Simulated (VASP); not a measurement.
# ZrCo3B2 (P6/mmm) in VASP: further runs

ZrCo3B2 is run at these levels: r2SCAN; tasks: single point.

Everything below comes from runs of VASP 6.6.1. Logs are shortened: lines on timing, memory, paths and dates and some standing lists are left out, and cuts for length are marked.

### 1 The cell of the first run

It takes space group P6/mmm (No. 191, hexagonal). The conventional cell has a = 4.911 Å, b = 4.911 Å, c = 3.089 Å, α = 90.00°, β = 90.00°, γ = 120.00°. Zr (site symmetry 6/mmm) has 6 B at 2.84 Å and 12 Co at 2.90 Å and 2 Zr at 3.09 Å within 3.7 Å. Co (site symmetry mmm) has 4 B at 2.10 Å and 6 Co at 2.46 to 3.09 Å and 4 Zr at 2.90 Å within 3.1 Å. B (site symmetry -6m2) has 6 Co at 2.10 Å and 3 B at 2.84 Å and 3 Zr at 2.84 Å within 2.9 Å.

### 2 Single point, r2SCAN (10.75 Å³/atom)

Input file POSCAR:

```
ZrCo3B2
1.0
    4.9110293144      0.0000000000      0.0000000000
   -2.4555146572      4.2530761450      0.0000000000
    0.0000000000      0.0000000000      3.0893353938
Zr Co B
1 3 2
Direct
    0.0000000000      0.0000000000      0.0000000000
    0.5000000000      0.0000000000      0.5000000000
    0.5000000000      0.5000000000      0.5000000000
    0.0000000000      0.5000000000      0.5000000000
    0.3333333333      0.6666666667      0.0000000000
    0.6666666667      0.3333333333      0.0000000000
```

Input file INCAR.step1:

```
PREC     = Accurate       # precision mode
ENCUT    = 520            # plane-wave cutoff, eV
ISMEAR   = 0              # smearing method
SIGMA    = 0.1            # smearing width, eV
LREAL    = False          # projectors in reciprocal space
LASPH    = True           # aspherical terms in the spheres
NELM     = 100            # most SCF steps
NBANDS   = 32             # bands
GGA      = PE             # functional
ALGO     = Normal         # electronic algorithm
EDIFF    = 1E-4           # SCF threshold, eV
LWAVE    = True           # write WAVECAR
LCHARG   = False          # write CHGCAR
```

Input file INCAR.step2:

```
PREC     = Accurate       # precision mode
ENCUT    = 520            # plane-wave cutoff, eV
EDIFF    = 1E-6           # SCF threshold, eV
ISMEAR   = 0              # smearing method
SIGMA    = 0.1            # smearing width, eV
LREAL    = False          # projectors in reciprocal space
LASPH    = True           # aspherical terms in the spheres
NELM     = 100            # most SCF steps
ALGO     = Normal         # electronic algorithm
ISIF     = 2              # what is computed and relaxed
LWAVE    = False          # write WAVECAR
LCHARG   = False          # write CHGCAR
METAGGA  = R2SCAN         # meta-GGA
LMIXTAU  = True         
NBANDS   = 32             # bands
ISTART   = 1
```

Input file KPOINTS:

```
regular mesh
0
Gamma
  12 12 12
```

Potentials or basis: VASP PAW PBE potentials, release 64 (Zr_sv, Co, B).

Run with:

```console
$ cat potpaw_PBE.64/Zr_sv/POTCAR potpaw_PBE.64/Co/POTCAR potpaw_PBE.64/B/POTCAR > POTCAR
$ cp INCAR.step1 INCAR
$ mpirun -np 1 vasp_std > vasp.out
$ cp INCAR.step2 INCAR
$ mpirun -np 1 vasp_std > vasp.out
```

OUTCAR:

```text
PREC = Accurate
   ENCUT = 520
   EDIFF = 1E-6
   ISMEAR = 0
   LREAL = False
   LASPH = True
   NELM = 100
   ISIF = 2
   METAGGA = R2SCAN
   ISTART = 1

 ion  position               nearest neighbor table
   1  0.000  0.000  0.000-   5 2.84   6 2.84   5 2.84   6 2.84   6 2.84   5 2.84   3 2.90   4 2.90
                             4 2.90   3 2.90   4 2.90   4 2.90   3 2.90   3 2.90   2 2.90   2 2.90
   2  0.500  0.000  0.500-   5 2.10   6 2.10   5 2.10   6 2.10   3 2.46   4 2.46   3 2.46   4 2.46
                             1 2.90   1 2.90   1 2.90   1 2.90
   3  0.500  0.500  0.500-   5 2.10   6 2.10   5 2.10   6 2.10   2 2.46   2 2.46   4 2.46   4 2.46
                             1 2.90   1 2.90   1 2.90   1 2.90
   4  0.000  0.500  0.500-   5 2.10   6 2.10   5 2.10   6 2.10   2 2.46   2 2.46   3 2.46   3 2.46
                             1 2.90   1 2.90   1 2.90   1 2.90
   5  0.333  0.667  0.000-   2 2.10   2 2.10   4 2.10   4 2.10   3 2.10   3 2.10   1 2.84   1 2.84
                             1 2.84
   6  0.667  0.333  0.000-   2 2.10   2 2.10   4 2.10   4 2.10   3 2.10   3 2.10   1 2.84   1 2.84
                             1 2.84

  LATTYP: Found a hexagonal cell.
 ALAT       =     4.9110293144
 C/A-ratio  =     0.6290606706

  Lattice vectors:

 A1 = (   4.9110293144,   0.0000000000,   0.0000000000)
 A2 = (  -2.4555146572,   4.2530761450,   0.0000000000)
 A3 = (   0.0000000000,   0.0000000000,   3.0893353938)

Analysis of symmetry for initial positions (statically):
=====================================================================
 Subroutine PRICEL returns:
 Original cell was already a primitive cell.

 Routine SETGRP: Setting up the symmetry group for a
 hexagonal supercell.

 Subroutine GETGRP returns: Found 24 space group operations
 (whereof 24 operations were pure point group operations)
 out of a pool of 24 trial point group operations.

The static configuration has the point symmetry D_6h.

Analysis of symmetry for dynamics (positions and initial velocities):
=====================================================================
 Subroutine PRICEL returns:
 Original cell was already a primitive cell.

 Routine SETGRP: Setting up the symmetry group for a
 hexagonal supercell.

 Subroutine GETGRP returns: Found 24 space group operations
 (whereof 24 operations were pure point group operations)
 out of a pool of 24 trial point group operations.

The dynamic configuration has the point symmetry D_6h.

 Subroutine INISYM returns: Found 24 space group operations
 (whereof 24 operations are pure point group operations),
 and found     1 'primitive' translations

----------------------------------------------------------------------------------------

                                     Primitive cell

  volume of cell :      64.5269

  direct lattice vectors                    reciprocal lattice vectors
     4.911029314  0.000000000  0.000000000     0.203623301  0.117561968  0.000000000
    -2.455514657  4.253076145  0.000000000     0.000000000  0.235123935  0.000000000
     0.000000000  0.000000000  3.089335394     0.000000000  0.000000000  0.323694217

  length of vectors
     4.911029314  4.911029314  3.089335394     0.235123935  0.235123935  0.323694217

  position of ions in fractional coordinates (direct lattice)
     0.000000000  0.000000000  0.000000000
     0.500000000  0.000000000  0.500000000
     0.500000000  0.500000000  0.500000000
     0.000000000  0.500000000  0.500000000
     0.333333333  0.666666667  0.000000000
     0.666666667  0.333333333  0.000000000

  ion indices of the primitive-cell ions
   primitive index   ion index
                 1           1
                 2           2
                 3           3
                 4           4
                 5           5
                 6           6

----------------------------------------------------------------------------------------

 KPOINTS: regular mesh

Automatic generation of k-mesh.
 Grid dimensions read from file:
 generate k-points for:   12   12   12

 Generating k-lattice:

  Cartesian coordinates                     Fractional coordinates (reciprocal lattice)
     0.016968608  0.009796831  0.000000000     0.083333333 -0.000000000  0.000000000
     0.000000000  0.019593661  0.000000000     0.000000000  0.083333333  0.000000000
     0.000000000  0.000000000  0.026974518     0.000000000  0.000000000  0.083333333

  Length of vectors
     0.019593661  0.019593661  0.026974518

  Shift w.r.t. Gamma in fractional coordinates (k-lattice)
     0.000000000  0.000000000  0.000000000

 Subroutine IBZKPT returns following result:
 ===========================================

 Found    133 irreducible k-points:

 Following reciprocal coordinates:
            Coordinates               Weight
  0.000000  0.000000  0.000000      1.000000
  0.083333  0.000000  0.000000      6.000000
  0.166667  0.000000  0.000000      6.000000
  0.250000  0.000000  0.000000      6.000000
  0.333333  0.000000  0.000000      6.000000
  0.416667  0.000000  0.000000      6.000000
[... 16 lines left out ...]
  0.250000  0.000000  0.083333     12.000000
  0.333333  0.000000  0.083333     12.000000
 [... further k-points ...]
   k-points           NKPTS =    133   k-points in BZ     NKDIM =    133   number of bands    NBANDS=     32
   number of dos      NEDOS =    301   number of ions     NIONS =      6
   total plane-waves  NPLWV =  38400
   dimension x,y,z NGX =    40 NGY =   40 NGZ =   24
   dimension x,y,z NGXF=    80 NGYF=   80 NGZF=   48
   ions per type =               1   3   2
   NGX,Y,Z   is equivalent  to a cutoff of  13.54, 13.54, 12.92 a.u.
   NGXF,Y,Z  is equivalent  to a cutoff of  27.08, 27.08, 25.83 a.u.
 SYSTEM =  unknown system
   PREC   = accura    normal or accurate (medium, high low for compatibility)
   ISTART =      1    job   : 0-new  1-cont  2-samecut
   ICHARG =      0    charge: 1-file 2-atom 10-const
   ISPIN  =      1    spin polarized calculation?
   LNONCOLLINEAR =      F non collinear calculations
   LSORBIT =      F    spin-orbit coupling
   LASPH  =      T    aspherical Exc in radial PAW
   ENCUT  =  520.0 eV  38.22 Ry    6.18 a.u.   9.13  9.13  5.74*2*pi/ulx,y,z
   NELM   =    100;   NELMIN=  2; NELMDL=  0     # of ELM steps
   EDIFF  = 0.1E-05   stopping-criterion for ELM
   LREAL  =      F    real-space projection
   EDIFFG = 0.1E-04   stopping-criterion for IOM
   NSW    =      0    number of steps for IOM
   IBRION =     -1    ionic relax: 0-MD 1-quasi-New 2-CG
   NFREE  =      0    steps in history (QN), initial steepest desc. (CG)
   ISIF   =      2    stress and relaxation
   ISYM   =      2    0-nonsym 1-usesym 2-fastsym
   POTIM  = 0.5000    time-step for ionic-motion
   TEBEG  =    0.0;   TEEND  =   0.0 temperature during run
   PSTRESS=    0.0 pullay stress
   NELECT =      45.0000    total number of electrons
   NUPDOWN=      -1.0000    fix difference up-down
   EMIN   =  10.00;   EMAX   =-10.00  energy-range for DOS
   EFERMI =   0.00;   METHOD = LEGACY
   ISMEAR =     0;   SIGMA  =   0.10  broadening in eV -4-tet -1-fermi 0-gaus
   EFERMI_NEDOS =   21; number of points for ismear=-14 and -15
   IALGO  =     38    algorithm
   IMIX   =      4    mixing-type and parameters
     AMIX     =   0.40;   BMIX     =  1.00
     AMIX_MAG =   1.60;   BMIX_MAG =  1.00
  volume/ion in A,a.u.               =      10.75        72.57
  Fermi-wavevector in a.u.,A,eV,Ry     =   1.451773  2.743453 28.676254  2.107645
  Thomas-Fermi vector in A             =   2.569232
   LORBIT       =      0    0 simple, 1 ext, 2 COOP (PROOUT), +10 PAW based schemes
   METAGGA = R2SCAN    functional components
   LHFCALC =     F    Hartree Fock is set to
   AEXX    =    0.0000 exact exchange contribution
   IVDW    =     0    specifies the selected vdW correction
   LEPSILON=     F    determine dielectric tensor
   LRPA    =     F    only Hartree local field effects (RPA)
 non-spin polarized calculation
 Gauss-broadening in eV      SIGMA  =   0.10
  energy-cutoff  :      520.00
  volume of cell :       64.53
 maximum number of plane-waves:      1758
 NGX is ok and might be reduce to    40
   NGX = 19   NGY = 19   NGZ = 11

 number of electron      45.0000000 magnetization

 Free energy of the ion-electron system (eV)
  ---------------------------------------------------
  ext. energy  EPLUGINS =         0.00000000
  ---------------------------------------------------
  free energy    TOTEN  =       -79.89034947 eV

  energy without entropy =      -79.87829415  energy(sigma->0) =      -79.88432181

 E-fermi :   9.9694     XC(G=0): -13.9225

 val. band max:        9.9377849013   @ k =   0.2500   0.2500   0.4167
 cond. band min:       9.9797555971   @ k =   0.5000   0.0000   0.0000
 fundamental gap:      0.0419706958
 Fermi energy:         9.9694011755

 k-point     1 :       0.0000    0.0000    0.0000
  band No.  band energies     occupation
      1     -40.8969      2.00000
      2     -18.2033      2.00000
      3     -18.2033      2.00000
      4     -17.8816      2.00000
      5      -1.7173      2.00000
      6       3.7369      2.00000
[... 24 lines left out ...]
     31      15.8095      0.00000
     32      17.3759      0.00000

 k-point     2 :       0.0833    0.0000    0.0000
  band No.  band energies     occupation
      1     -40.8968      2.00000
      2     -18.2049      2.00000
      3     -18.2038      2.00000
      4     -17.8817      2.00000
      5      -1.6587      2.00000
      6       3.1610      2.00000
[... 24 lines left out ...]
     31      15.8040      0.00000
     32      17.5112      0.00000

 k-point     3 :       0.1667    0.0000    0.0000
  band No.  band energies     occupation
      1     -40.8967      2.00000
      2     -18.2093      2.00000
      3     -18.2051      2.00000
      4     -17.8819      2.00000
      5      -1.4862      2.00000
      6       2.5372      2.00000
[... 24 lines left out ...]
     31      15.7537      0.00000
     32      17.6190      0.00000

 k-point     4 :       0.2500    0.0000    0.0000
  band No.  band energies     occupation
      1     -40.8965      2.00000
      2     -18.2152      2.00000
      3     -18.2069      2.00000
      4     -17.8822      2.00000
      5      -1.2108      2.00000
      6       1.9412      2.00000
[... 24 lines left out ...]
     31      15.7637      0.00000
     32      17.3138      0.00000

 k-point     5 :       0.3333    0.0000    0.0000
  band No.  band energies     occupation
      1     -40.8963      2.00000
      2     -18.2211      2.00000
      3     -18.2086      2.00000
      4     -17.8826      2.00000
      5      -0.8530      2.00000
      6       1.3779      2.00000
[... 584 lines left out ...]
     31      15.7786      0.00000
     32      17.5125      0.00000

 k-point    22 :       0.1667    0.0000    0.0833
  band No.  band energies     occupation
      1     -40.8917      2.00000
      2     -18.2034      2.00000
      3     -18.1994      2.00000
      4     -17.9323      2.00000
      5      -1.3782      2.00000
      6       2.5615      2.00000
[... 24 lines left out ...]
     31      15.7562      0.00000
     32      17.2694      0.00000

 k-point    23 :       0.2500    0.0000    0.0833
  band No.  band energies     occupation
      1     -40.8915      2.00000
      2     -18.2090      2.00000
      3     -18.2011      2.00000
      4     -17.9325      2.00000
      5      -1.1059      2.00000
      6       1.9875      2.00000
[... 24 lines left out ...]
     31      15.8021      0.00000
     32      16.8040      0.00000

 k-point    24 :       0.3333    0.0000    0.0833
  band No.  band energies     occupation
      1     -40.8914      2.00000
      2     -18.2147      2.00000
      3     -18.2028      2.00000
      4     -17.9327      2.00000
      5      -0.7524      2.00000
      6       1.4404      2.00000
[... 24 lines left out ...]
     31      15.9238      0.00000
     32      16.2953      0.00000

 [... further k-points ...]

------------------------ aborting loop because EDIFF is reached ----------------------------------------

  FORCE on cell =-STRESS in cart. coord.  units (eV):
  Direction    XX          YY          ZZ          XY          YZ          ZX
  --------------------------------------------------------------------------------------
  -------------------------------------------------------------------------------------
  Total       -5.4433140     -5.4433140     -5.4724476      0.0000000      0.0000000      0.0000000
  in kB     -135.1553459   -135.1553459   -135.8787210      0.0000000      0.0000000      0.0000000
  external PRESSURE =    -135.3964709 kB  Pullay stress =       0.0000000 kB

 VOLUME and BASIS-vectors are now :
 -----------------------------------------------------------------------------
  energy-cutoff  :      520.00
  volume of cell :       64.53
      direct lattice vectors                 reciprocal lattice vectors
     4.911029314  0.000000000  0.000000000     0.203623301  0.117561968  0.000000000
    -2.455514657  4.253076145  0.000000000     0.000000000  0.235123935  0.000000000
     0.000000000  0.000000000  3.089335394     0.000000000  0.000000000  0.323694217

 POSITION                                       TOTAL-FORCE (eV/Angst)
 -----------------------------------------------------------------------------------
      0.00000      0.00000      0.00000        -0.000000      0.000000      0.000000
      2.45551      0.00000      1.54467        -0.000000      0.000000      0.000000
      1.22776      2.12654      1.54467        -0.000000      0.000000      0.000000
     -1.22776      2.12654      1.54467        -0.000000      0.000000      0.000000
     -0.00000      2.83538      0.00000         0.000000      0.000000      0.000000
      2.45551      1.41769      0.00000         0.000000      0.000000     -0.000000
 -----------------------------------------------------------------------------------
    total drift:                               -0.000000      0.000000     -0.000000

  FREE ENERGIE OF THE ION-ELECTRON SYSTEM (eV)
  ---------------------------------------------------
  free  energy   TOTEN  =       -79.8903494697 eV

  energy  without entropy=      -79.8782941492  energy(sigma->0) =      -79.88432181
```

Run time: 33 min. Hardware: 1 thread of Intel Xeon 8259CL, shared host; peak memory 0.39 GiB.

What came out:

```
Free energy            : -79.8903 eV
Pressure               : -13.5 GPa
Band gap on the k mesh : zero (an odd number of electrons rules out a gap without spin polarisation)
```

Levels at points of the mesh, in eV from the Fermi level:
| k point | band 20 | band 21 | band 22 | band 23 | band 24 | band 25 |
| --- | --- | --- | --- | --- | --- | --- |
| (0.00, 0.00, 0.00) | -0.75 | -0.75 | -0.62 | 0.52 | 0.56 | 0.83 |
| (0.50, 0.00, 0.00) | -1.32 | -0.79 | -0.67 | 0.01 | 0.91 | 1.33 |
| (0.00, 0.00, 0.50) | -1.07 | -0.95 | -0.76 | -0.76 | -0.37 | -0.37 |
| (0.50, 0.00, 0.50) | -0.90 | -0.78 | -0.60 | -0.39 | -0.18 | 0.99 |

Caveat: the cell stands under tension; the PAW data sets were made with another functional, which shifts forces and pressure a little; the run has no spin polarisation. Spin polarisation is off, so any magnetic state and its effect on volume and gap are missing.

### 3 Single point, r2SCAN (11.16 Å³/atom)

This run uses another cell than the first one, of 11.16 Å³/atom.

Edit POSCAR of step 2 so:

```diff
@@ -2,5 +2,5 @@
 1.0
-    4.9110293144      0.0000000000      0.0000000000
-   -2.4555146572      4.2530761450      0.0000000000
-    0.0000000000      0.0000000000      3.0893353938
+    4.9720421284      0.0000000000      0.0000000000
+   -2.4860210642      4.3059147918      0.0000000000
+    0.0000000000      0.0000000000      3.1277161555
 Zr Co B
```

Input file INCAR.step1:

```
PREC     = Accurate       # precision mode
ENCUT    = 520            # plane-wave cutoff, eV
ISMEAR   = 0              # smearing method
SIGMA    = 0.1            # smearing width, eV
LREAL    = F              # projectors in reciprocal space
LASPH    = T              # aspherical terms in the spheres
NELM     = 100            # most SCF steps
NBANDS   = 32             # bands
GGA      = PE             # functional
ALGO     = Normal         # electronic algorithm
EDIFF    = 1E-4           # SCF threshold, eV
LWAVE    = T              # write WAVECAR
LCHARG   = F              # write CHGCAR
```

Input file INCAR.step2:

```
PREC     = Accurate       # precision mode
ENCUT    = 520            # plane-wave cutoff, eV
EDIFF    = 1E-6           # SCF threshold, eV
ISMEAR   = 0              # smearing method
SIGMA    = 0.1            # smearing width, eV
LREAL    = F              # projectors in reciprocal space
LASPH    = T              # aspherical terms in the spheres
NELM     = 100            # most SCF steps
ALGO     = Normal         # electronic algorithm
ISIF     = 2              # what is computed and relaxed
LWAVE    = F              # write WAVECAR
LCHARG   = F              # write CHGCAR
METAGGA  = R2SCAN         # meta-GGA
LMIXTAU  = T            
NBANDS   = 32             # bands
ISTART   = 1
```

KPOINTS is that of step 2.

Potentials or basis: VASP PAW PBE potentials, release 64 (Zr_sv, Co, B).

Run with:

```console
$ cat potpaw_PBE.64/Zr_sv/POTCAR potpaw_PBE.64/Co/POTCAR potpaw_PBE.64/B/POTCAR > POTCAR
$ cp INCAR.step1 INCAR
$ mpirun -np 1 vasp_std > vasp.out
$ cp INCAR.step2 INCAR
$ mpirun -np 1 vasp_std > vasp.out
```

It took 31 min on 1 thread of Intel Xeon 8259CL, shared host; peak memory 0.39 GiB.

Results (log left out):

* Free energy: -79.6305 eV
* Pressure: -20.5 GPa
* Band gap on the k mesh: zero (an odd number of electrons rules out a gap without spin polarisation)

Stress tensor (GPa, compression positive):
```
-20.40   0.00   0.00
  0.00 -20.40   0.00
  0.00   0.00 -20.66
```

Levels at points of the mesh, in eV from the Fermi level:
| k point | band 18 | band 19 | band 20 | band 21 | band 22 | band 23 | band 24 | band 25 | band 26 | band 27 |
| --- | --- | --- | --- | --- | --- | --- | --- | --- | --- | --- |
| (0.00, 0.00, 0.00) | -0.94 | -0.94 | -0.72 | -0.72 | -0.60 | 0.51 | 0.53 | 0.82 | 1.36 | 1.36 |
| (0.50, 0.00, 0.00) | -1.54 | -1.53 | -1.26 | -0.76 | -0.64 | 0.03 | 0.89 | 1.26 | 2.05 | 3.16 |
| (0.00, 0.00, 0.50) | -1.08 | -1.08 | -1.02 | -0.90 | -0.73 | -0.73 | -0.36 | -0.36 | 0.54 | 3.64 |
| (0.50, 0.00, 0.50) | -1.19 | -0.98 | -0.85 | -0.74 | -0.58 | -0.37 | -0.15 | 0.95 | 1.86 | 2.55 |

Caveat: the cell stands under tension; the PAW data sets were made with another functional, which shifts forces and pressure a little; the run has no spin polarisation. Spin polarisation is off, so any magnetic state and its effect on volume and gap are missing.

The gap in the log of VASP goes by the Fermi energy; the results here count the filled bands.